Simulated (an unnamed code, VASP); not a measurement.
# ZrO2 (Cubic zirconia): VASP beside the unnamed code, part 2 of 3

One calculation is typed for both programs; each brings its own data sets. How far apart do they land? The cell is taken from a series of runs on this material, whose earlier steps may have relaxed, scaled, displaced or heated it; both programs get it as it stands.

VASP 6.6.1 and the unnamed code.

So far: Starting point; VASP: zone-centre phonons, LDA, pair 1.

## (2) VASP: zone-centre phonons, LDA, pair 1 (continued)

Level of this step: LDA; plane waves and PAW (O, Zr_sv) (VASP).

Numbers of over 12 decimals in the logs are rounded to 6 here.

OUTCAR, selected parts (step 2):

```text
ion  position               nearest neighbor table
   1  0.250  0.250  0.250-   3 2.13   3 2.13   3 2.13   3 2.13
   2  0.750  0.750  0.750-   3 2.13   3 2.13   3 2.13   3 2.13
   3  0.000  0.000  0.000-   2 2.13   2 2.13   2 2.13   1 2.13   2 2.13   1 2.13   1 2.13   1 2.13

  LATTYP: Found a body centered tetragonal cell.
 ALAT       =     3.4120835250
 C/A-ratio  =     1.5001994980

 Subroutine GETGRP returns: Found 16 space group operations
 (whereof 16 operations were pure point group operations)

The static configuration has the point symmetry D_4h.

 Found     59 irreducible k-points:

   k-points           NKPTS =     59   k-points in BZ     NKDIM =     59   number of bands    NBANDS=     18

   dimension x,y,z NGX =    28 NGY =   28 NGZ =   28
   dimension x,y,z NGXF=    56 NGYF=   56 NGZF=   56

   ENCUT  =  600.0 eV  44.10 Ry    6.64 a.u.   7.03  7.03  6.81*2*pi/ulx,y,z

   NELECT =      24.0000    total number of electrons

 k-points in reciprocal lattice and weights: Automatic mesh
   0.00000000  0.00000000  0.00000000       0.002
   0.12500000  0.00000000  0.00000000       0.016
   0.25000000  0.00000000  0.00000000       0.016
   0.37500000  0.00000000  0.00000000       0.016
   0.50000000  0.00000000  0.00000000       0.008
   0.12500000  0.12500000  0.00000000       0.004
   0.25000000  0.12500000  0.00000000       0.016
   0.37500000  0.12500000  0.00000000       0.016
   0.50000000  0.12500000  0.00000000       0.016
[...]
-0.37500000  0.12500000  0.50000000       0.008
  -0.25000000  0.25000000  0.50000000       0.004

 average (electrostatic) potential at core
       1 -66.5232       2 -66.5232       3 -73.8911

  Total        5.6390001      5.6390001      0.1500222      0.0000000      0.0000000     -0.0000000
  in kB      303.2038451    303.2038451      8.0665536      0.0000000      0.0000000     -0.0000000
  external PRESSURE =     204.8247479 kB  Pullay stress =       0.0000000 kB

  energy-cutoff  :      600.00
  volume of cell :       29.80
      direct lattice vectors                 reciprocal lattice vectors
     0.000000000  2.412707398  2.559402996    -0.207236070  0.207236070  0.195358058
     2.412707398  0.000000000  2.559402996     0.207236070 -0.207236070  0.195358058
     2.412707398  2.412707398  0.000000000     0.207236070  0.207236070 -0.195358058

 POSITION                                       TOTAL-FORCE (eV/Angst)
 -----------------------------------------------------------------------------------
      1.20635      1.20635      1.27970         0.000000     -0.000000      0.000000
      3.61906      3.61906      3.83910         0.000000      0.000000     -0.000000
      0.00000      0.00000      0.00000        -0.000000      0.000000      0.000000
 -----------------------------------------------------------------------------------
    total drift:                                0.000000      0.000000      0.000000

 MACROSCOPIC STATIC DIELECTRIC TENSOR (including local field effects in DFT)
 ------------------------------------------------------
           5.686458     0.000000    -0.000000
           0.000000     5.686458     0.000000
          -0.000000    -0.000000     6.106470
 ------------------------------------------------------

 PIEZOELECTRIC TENSOR (including local field effects)  for field in x, y, z        (C/m^2)
          XX          YY          ZZ          XY          YZ          ZX
  --------------------------------------------------------------------------------
  x     0.00000     0.00000     0.00000     0.00000     0.00000     0.00000
  y     0.00000     0.00000     0.00000     0.00000     0.00000     0.00000
  z     0.00000     0.00000     0.00000     0.00000     0.00000     0.00000

 BORN EFFECTIVE CHARGES (including local field effects) (in |e|, cummulative output)
 ---------------------------------------------------------------------------------
 ion    1
    1    -2.82726     0.00000     0.00000
    2     0.00000    -2.82726     0.00000
    3     0.00000     0.00000    -3.02406
 ion    2
    1    -2.82726     0.00000     0.00000
    2     0.00000    -2.82726     0.00000
    3     0.00000     0.00000    -3.02406
 ion    3
    1     5.65452     0.00000     0.00000
    2     0.00000     5.65452     0.00000
    3     0.00000     0.00000     6.04812

 Eigenvectors and eigenvalues of the dynamical matrix
 ----------------------------------------------------

   1 f  =   20.079821 THz   126.165237 2PiTHz  669.790735 cm-1    83.043430 meV
             X         Y         Z           dx          dy          dz
      1.206354  1.206354  1.279701     0.045024    0.705672    0.000000
      3.619061  3.619061  3.839104    -0.045024   -0.705672   -0.000000
      0.000000  0.000000  0.000000    -0.000000    0.000000    0.000000

   2 f  =   20.079821 THz   126.165237 2PiTHz  669.790735 cm-1    83.043430 meV
             X         Y         Z           dx          dy          dz
      1.206354  1.206354  1.279701     0.705672   -0.045024    0.000000
      3.619061  3.619061  3.839104    -0.705672    0.045024   -0.000000
      0.000000  0.000000  0.000000    -0.000000   -0.000000    0.000000

   3 f  =   17.179265 THz   107.940504 2PiTHz  573.038590 cm-1    71.047698 meV
             X         Y         Z           dx          dy          dz
      1.206354  1.206354  1.279701    -0.000000   -0.000000    0.707107
      3.619061  3.619061  3.839104     0.000000    0.000000   -0.707107
      0.000000  0.000000  0.000000     0.000000    0.000000    0.000000

   4 f  =   10.090658 THz    63.401477 2PiTHz  336.588136 cm-1    41.731591 meV
             X         Y         Z           dx          dy          dz
      1.206354  1.206354  1.279701     0.000000   -0.000000   -0.608415
      3.619061  3.619061  3.839104     0.000000   -0.000000   -0.608415
      0.000000  0.000000  0.000000     0.000000   -0.000000    0.509570

   5 f  =    9.849443 THz    61.885876 2PiTHz  328.542056 cm-1    40.734005 meV
             X         Y         Z           dx          dy          dz
      1.206354  1.206354  1.279701     0.608434   -0.000000   -0.000000
      3.619061  3.619061  3.839104     0.608434   -0.000000    0.000000
      0.000000  0.000000  0.000000    -0.509526   -0.000000    0.000000

   6 f  =    9.849443 THz    61.885876 2PiTHz  328.542056 cm-1    40.734005 meV
             X         Y         Z           dx          dy          dz
      1.206354  1.206354  1.279701     0.000000    0.608434   -0.000000
      3.619061  3.619061  3.839104     0.000000    0.608434   -0.000000
      0.000000  0.000000  0.000000    -0.000000   -0.509526    0.000000

   7 f/i=    0.000318 THz     0.001998 2PiTHz    0.010606 cm-1     0.001315 meV
             X         Y         Z           dx          dy          dz
      1.206354  1.206354  1.279701     0.000000    0.000000    0.360321
      3.619061  3.619061  3.839104     0.000000    0.000000    0.360321
      0.000000  0.000000  0.000000    -0.000000    0.000000    0.860429

   8 f/i=    0.000816 THz     0.005125 2PiTHz    0.027206 cm-1     0.003373 meV
             X         Y         Z           dx          dy          dz
      1.206354  1.206354  1.279701     0.360290    0.000000    0.000000
      3.619061  3.619061  3.839104     0.360290    0.000000   -0.000000
      0.000000  0.000000  0.000000     0.860455    0.000000    0.000000

   9 f/i=    0.000816 THz     0.005125 2PiTHz    0.027206 cm-1     0.003373 meV
             X         Y         Z           dx          dy          dz
      1.206354  1.206354  1.279701     0.000000    0.360290   -0.000000
      3.619061  3.619061  3.839104     0.000000    0.360290   -0.000000
      0.000000  0.000000  0.000000    -0.000000    0.860455   -0.000000

 MACROSCOPIC STATIC DIELECTRIC TENSOR IONIC CONTRIBUTION
 ------------------------------------------------------
          20.651939    -0.000000    -0.000000
          -0.000000    20.651939     0.000000
           0.000000     0.000000    22.508796
 ------------------------------------------------------

 ELASTIC MODULI CONTR FROM IONIC RELAXATION (kBar)
 Direction    XX          YY          ZZ          XY          YZ          ZX
 --------------------------------------------------------------------------------
 XX           0.0000      0.0000      0.0000      0.0000      0.0000      0.0000
 YY           0.0000      0.0000      0.0000      0.0000      0.0000      0.0000
 ZZ           0.0000      0.0000      0.0000      0.0000      0.0000      0.0000
 XY           0.0000      0.0000      0.0000   -661.4278      0.0000      0.0000
 YZ           0.0000      0.0000      0.0000      0.0000   -624.7068      0.0000
 ZX           0.0000      0.0000      0.0000      0.0000      0.0000   -601.0151
 --------------------------------------------------------------------------------

 PIEZOELECTRIC TENSOR IONIC CONTR  for field in x, y, z        (C/m^2)
          XX          YY          ZZ          XY          YZ          ZX
  --------------------------------------------------------------------------------
  x     0.00000     0.00000     0.00000     0.00000     0.00000     0.00000
  y     0.00000     0.00000     0.00000    -0.00000    -0.00000     0.00000
  z     0.00000     0.00000     0.00000     0.00000     0.00000    -0.00000
```

## (3) the unnamed code: zone-centre phonons, LDA, pair 1

The unnamed code runs on its PAW soft_1 files.

The same cell, functional (in two slightly different forms) and mesh now go to the unnamed code, which takes its cutoff from its data sets.

input.yaml

```yaml
crystal:
  lattice:
    - [0.0, 2.4127073985, 2.5594029956]
    - [2.4127073985, 0.0, 2.5594029956]
    - [2.4127073985, 2.4127073985, 0.0]
  atoms:
    - { symbol: O, position: [0.25, 0.25, 0.25] }
    - { symbol: O, position: [0.75, 0.75, 0.75] }
    - { symbol: Zr, position: [0.0, 0.0, 0.0] }
kpoints:
  mp_grid: { grid: [8, 8, 8] }
hamiltonian:
  xc: lda
  pseudopotentials: { kind: paw, paw: { folder: soft_1 }, xc_functional: pbe }
scf:
  occupations: { method: fixed }
output:
  eigenvalues: true
phonons:
  method: dfpt
  dielectric: true
  rigid_motions: translations
```

Started as:

```console
dft run input.yaml --threads 4 --pin off --max-ram 10240MiB --backend cpu --events-out ev --progress --plain --runs-dir out
```

Output:

```text
Engine: dft, x86_64-unknown-linux-gnu
Pseudopotentials: kind: paw
Pseudopotential: O, paw, valence charge 6, recommended cutoff 420 eV (normal), soft_1/O.paw
Pseudopotential: Zr, paw, valence charge 12, recommended cutoff 420 eV (normal), soft_1/Zr.paw
Functional definition: SPW92
  exchange = slater_x
  correlation = pw_c
Crystal: 3 atoms, lattice volume = 29.797 Å³
Basis set: ecut = 420 eV, 569 PW (Γ), exchange–correlation on 48×48×48 points (8 copies of the dense FFT grid, shifted against one another)
Bands: 16, of which v1, the nominal top of the filled ones, is band 12 counted from 1 (11 counted from 0)
Symmetry: 16 space group operations
k-points: 260 of 512 (irreducible under 1 space group operation, time reversal used)
Non-local potential: O, projectors of the file, l = 0: 2, l = 1: 2, l = 2: 1
Non-local potential: Zr, projectors of the file, l = 0: 3, l = 1: 2, l = 2: 2, l = 3: 1
PAW form: soft (Blöchl's): semilocal exchange-correlation on the pseudo side does not see the compensation charge
PAW frozen core: O, regenerated for the run's functional, and the local potential with it (the file was generated under x = pbe(κ = 0.804, μ = 0.219515), c = pbe(β = 0.066725))
PAW frozen core: Zr, regenerated for the run's functional, and the local potential with it (the file was generated under x = pbe(κ = 0.804, μ = 0.219515), c = pbe(β = 0.066725))
PAW one-centre angular grid: O, 110 points (default); XC on 64 Gauss nodes
PAW one-centre angular grid: Zr, 590 points (default); XC on 64 Gauss nodes
Initial density: superposition of atomic densities (chi_scale 0.1, normalization cell, long waves kept (reshape's long-wave potential 0.00 eV rms))
Initial wavefunctions: pseudopotential atomic-orbital guess
Functional: x = slater, c = lda
SCF iter   1: F=—  HF=-5193.605489 eV  |F-HF|=—  |Δ(HF+E_count)|=         —  Δρ=6.39e-2  dr2=1.15e0  ethr=3.10e-3  ⟨swp⟩=4.0  Hψ=18538  notcnv=0  defer=513
preconditioner: auto → none  [insulator: Δε(μ)=3.332 eV  Ē_g=18.095 eV  n_scr=14 (ndim 8)  ℏωp=31.9 eV  f_vac=0.000  ε∞_Penn≈4.1]
SCF iter   2: F=—  HF=-5193.398366 eV  |F-HF|=—  |Δ(HF+E_count)|=   2.07e-1  Δρ=4.02e-2  dr2=2.64e-1  ethr=3.10e-3  ⟨swp⟩=2.5  Hψ=8690  notcnv=0  defer=519
SCF iter   3: F=—  HF=-5193.371663 eV  |F-HF|=—  |Δ(HF+E_count)|=   2.67e-2  Δρ=1.69e-2  dr2=9.23e-2  ethr=1.10e-3  ⟨swp⟩=2.0  Hψ=6658  notcnv=0  defer=520
SCF iter   4: F=—  HF=-5193.357898 eV  |F-HF|=—  |Δ(HF+E_count)|=   1.38e-2  Δρ=2.99e-3  dr2=1.19e-3  ethr=3.84e-4  ⟨swp⟩=2.0  Hψ=6379  notcnv=0  defer=520
SCF iter   5: F=—  HF=-5193.358460 eV  |F-HF|=—  |Δ(HF+E_count)|=   5.62e-4  Δρ=3.36e-4  dr2=1.60e-5  ethr=4.96e-6  ⟨swp⟩=2.0  Hψ=7998  notcnv=0  defer=520
SCF iter   6: F=—  HF=-5193.358466 eV  |F-HF|=—  |Δ(HF+E_count)|=   6.18e-6  Δρ=8.81e-5  dr2=2.21e-6  ethr=6.66e-8  ⟨swp⟩=2.2  Hψ=6423  notcnv=0  defer=29
SCF iter   7: F=—  HF=-5193.358466 eV  |F-HF|=—  |Δ(HF+E_count)|=   4.25e-7  Δρ=1.65e-5  dr2=7.50e-8  ethr=9.19e-9  ⟨swp⟩=2.5  Hψ=6447  notcnv=0  defer=12
SCF iter   8: F=—  HF=-5193.358466 eV  |F-HF|=—  |Δ(HF+E_count)|=   1.73e-8  Δρ=1.32e-6  dr2=4.72e-10  ethr=3.13e-10  ⟨swp⟩=2.5  Hψ=6986  notcnv=0  defer=12
SCF iter   9: F=-5193.358466 eV  HF=-5193.358466 eV  |F-HF|=0.00e0  |Δ(HF+E_count)|=  8.73e-11  Δρ=6.70e-8  dr2=6.98e-13  ethr=1.00e-12  ⟨swp⟩=8.3  Hψ=24225  notcnv=0
SCF 1 converged in 9 iterations: F = -5193.358466 eV  dr2 = 6.98e-13
  greatest PAW one-centre occupation: 0.994 electrons in one spin orbital (limit 2), on the Zr atom at site 2 (counted from 0), in its partial waves of l = 0
NSCF: frozen V_eff on 3 k-points
DFPT response loops at Γ: preconditioner auto → none (the input reference at scf.mixing.eps_inf says where Resta's filter doesn't serve); β = 0.50; Broyden in place of MSR1
── the response to a field inside a basis, on 8×8×8 k-points: an SCF that follows is theirs, and a resumed run solves both again ──
Bands: 13, of which v1, the nominal top of the filled ones, is band 12 counted from 1 (11 counted from 0)
k-points: 144 of 512 (irreducible under 4 space group operations)
Initial density: handed on by an earlier stage of this run
Initial wavefunctions: pseudopotential atomic-orbital guess (no wavefunctions were taken with the density)
Eigensolver: Dense (144 Hₖ)
SCF iter   1: F=—  HF=-5193.362360 eV  |F-HF|=—  |Δ(HF+E_count)|=         —  Δρ=7.21e-4  dr2=2.26e-5  ethr=1.00e-1
preconditioner: auto → none  [insulator: Δε(μ)=3.024 eV  Ē_g=15.855 eV  n_scr=14 (ndim 8)  ℏωp=31.9 eV  f_vac=0.014  ε∞_Penn≈5.0]
SCF iter   2: F=—  HF=-5193.362355 eV  |F-HF|=—  |Δ(HF+E_count)|=   4.87e-6  Δρ=3.21e-4  dr2=7.97e-6  ethr=9.42e-8
SCF iter   3: F=—  HF=-5193.362355 eV  |F-HF|=—  |Δ(HF+E_count)|=   4.87e-7  Δρ=1.72e-4  dr2=3.10e-6  ethr=3.32e-8
SCF iter   4: F=-5193.362354 eV  HF=-5193.362354 eV  |F-HF|=2.37e-9  |Δ(HF+E_count)|=   7.56e-7  Δρ=1.40e-5  dr2=1.66e-8  ethr=1.29e-8
SCF 1 converged in 4 iterations: F = -5193.362354 eV  dr2 = 1.66e-8
DFPT response loops at Γ: mixed as the last ones told, above
SCF converged after 9 iterations
Free energy (F): -5193.358466 eV
Harris-Foulkes:  -5193.358466 eV  (|F-HF|=0.00e0)
Internal energy: -5193.358466 eV  (E = F + TS)
E sigma→0 (E₀):  -5193.358466 eV
Fermi energy:    13.738624 eV
--- Per-component energies (eV) ---
  E_band       = -27.878582
  E_kinetic    = 662.608812
  E_local      = -1036.554608  (includes V_loc(G=0)·N_el)
  E_nonlocal   = 185.410980
  E_hartree    = 358.400051
  E_xc         = -298.837989
  E_vxc        = -369.345209  (∫ρ·V_xc dr)
  E_paw        = -3162.860104  (= ΣΔE_a)
  E_vpaw       = -186.800236  (= ΣTr[D̂ρ^β])
  E_aug_tail   = 0.001594  (compensation charges beyond the density's cutoff)
  E_ewald      = -1902.091445
  E_core_change = 0.564243  (= ΣΔE_core)
  E_smearing   = -0.000000  (= −TS)
  E_closure    = 0.000000  (closes the sum)
  Σ components = -5193.358466   (vs F -5193.358466, Δ=0.00e0)
--- Band table (eV; the first three rows and the last of 260) ---
  k-point 0: bands = [... 8 lower, 7.6452, 12.3828, 13.1742, 13.1742, 16.5367, 17.2985, 20.7024, 24.0204]
  k-point 1: bands = [... 8 lower, 8.1122, 12.0897, 12.7859, 12.8220, 16.9543, 17.6071, 21.1405, 23.4242]
  k-point 2: bands = [... 8 lower, 9.2785, 11.5901, 12.0710, 12.2046, 17.6319, 17.9627, 20.9204, 23.2592]
  k-point 259: bands = [... 8 lower, 10.7200, 10.8818, 11.7476, 11.7719, 17.6228, 17.9003, 20.4700, 22.4870]
--- Phonons (Γ-DFPT): 4 representative perturbations + reference, on 260 of 512 k-points (Σ response iterations 12) ---
  k mesh reduced under 1 symmetry operation, with k and −k counted as one. Each operation leaves every solved perturbation unchanged. A smaller set is not considered because the run solves the response to a homogeneous field
  ASR residual: 2.695e-5 → 0.000e0 eV/Å²; symmetrization residual: 1.568e-6 eV/Å²
  ASR residual per site (eV/Å²): 2.69e-5 2.69e-5 1.23e-5
  Γ frequencies (cm⁻¹): 0.00 0.00 0.00 321.80 321.80 328.65 569.20 666.67 666.67
  ε∞ (high-frequency dielectric tensor):
        5.673738     0.000000     0.000000
        0.000000     5.673738     0.000000
        0.000000     0.000000     6.092951
  ε⁰ (static dielectric tensor: ions relaxed, cell fixed):
       27.197903    -0.000000     0.000000
       -0.000000    27.197903     0.000000
        0.000000     0.000000    29.716129
  ε⁰ − ε∞ (ionic part):
       21.524165    -0.000000     0.000000
       -0.000000    21.524165     0.000000
        0.000000     0.000000    23.623178
  softest optical mode at Γ: 321.80 cm⁻¹; the repairs (sum rule, projections) moved no ω² at Γ by more than (0.84 cm⁻¹)²
  Born effective charges Z* (e; rows j = field, columns β = displacement):
    site 0:
        -2.82728    0.00000   -0.00000
         0.00000   -2.82728    0.00000
         0.00000    0.00000   -3.02501
    site 1:
        -2.82728    0.00000   -0.00000
         0.00000   -2.82728    0.00000
         0.00000    0.00000   -3.02501
    site 2:
         5.65456    0.00000    0.00000
         0.00000    5.65456   -0.00000
         0.00000    0.00000    6.05002
  Z* charge neutrality: 4.358e-4 e pre-enforcement
  solved inside a basis spanned on kpoints, on 8×8×8 k-points, its susceptibility summed on 12×12×12: ε∞ is read to err by 1.6e-2, Z* by 2.0e-2 e (field_mesh: kpoints solves on kpoints); Z* is corrected for what the basis lacks
  optical modes at Γ without the LO–TO term, one row a degenerate level:
      ω (cm⁻¹)  modes    IR ((D/Å)²/amu)
        321.80      2            62.2801
        328.65      1            35.6479
        569.20      1             0.0000
        666.67      2             0.0000
  optical modes at Γ + LO–TO along q̂ = [1.0000, 0.0000, 0.0000]:
      ω (cm⁻¹)  modes    IR ((D/Å)²/amu)
        321.80      1            31.1400
        328.65      1            35.6479
[...]
optical modes at Γ + LO–TO along q̂ = [0.0000, 1.0000, 0.0000]:
      ω (cm⁻¹)  modes    IR ((D/Å)²/amu)
[...]
328.65      1            35.6479
        569.20      1             0.0000
        666.67      2             0.0000
        704.56      1            31.1400
  optical modes at Γ + LO–TO along q̂ = [0.0000, 0.0000, 1.0000]:
      ω (cm⁻¹)  modes    IR ((D/Å)²/amu)
        321.80      2            62.2801
        569.20      1             0.0000
        666.67      2             0.0000
        725.81      1            35.6479
```

The job ended after 1.7 min (4 threads of Intel Xeon at 2.50GHz (Skylake/Cascade Lake), shared host; peak memory 0.78 GiB).

## (4) Comparison

Known differences besides the potentials themselves: the two LDA forms differ slightly; fixed occupations in the unnamed code, narrow Gaussian smearing in VASP; VASP's response is taken on the typed mesh, the unnamed code refines its own for the field response alone; the cutoff is 420 eV in the unnamed code and 600 eV in VASP; VASP's log shows a relativistic correction to its local exchange, the unnamed code's none. Total energies have different zeros and are not compared.

Compared:

```csv
quantity,unnamed code,VASP,difference
ε∞ xx,5.67,5.69,-0.22 %
ε∞ yy,5.67,5.69,-0.22 %
ε∞ zz,6.09,6.11,-0.22 %
Born charge of O1 (mean of the diagonal) (e),-2.89,-2.89,0.00
Born charge of Zr3 (mean of the diagonal) (e),5.79,5.79,0.00
optical mode 1 to 2 (cm⁻¹),321.8,328.5,-2.05 %
optical mode 3 (cm⁻¹),328.6,336.6,-2.36 %
optical mode 4 (cm⁻¹),569.2,573.0,-0.67 %
optical mode 5 to 6 (cm⁻¹),666.7,669.8,-0.47 %
```

Modes are paired by rising frequency, not by their patterns, so a pair may set unlike modes beside each other; they are those without the splitting of longitudinal modes.

(Continued in part 3 of 3.)

[Lines on the potential files, build, host, timing and source positions are cut from VASP's logs without a mark.]

[Logs are printed without paths, hosts, clocks, repeated set-up lines and the standing remarks that a program may print on its own settings, such as how far it seeks lower states.]

[Hosts, paths, dates, database ids (printed as entryN), source tags and the programs' standing remarks are cut or masked in the printed files.]

[VASP runs that did not converge can be left out without a line of their own.]
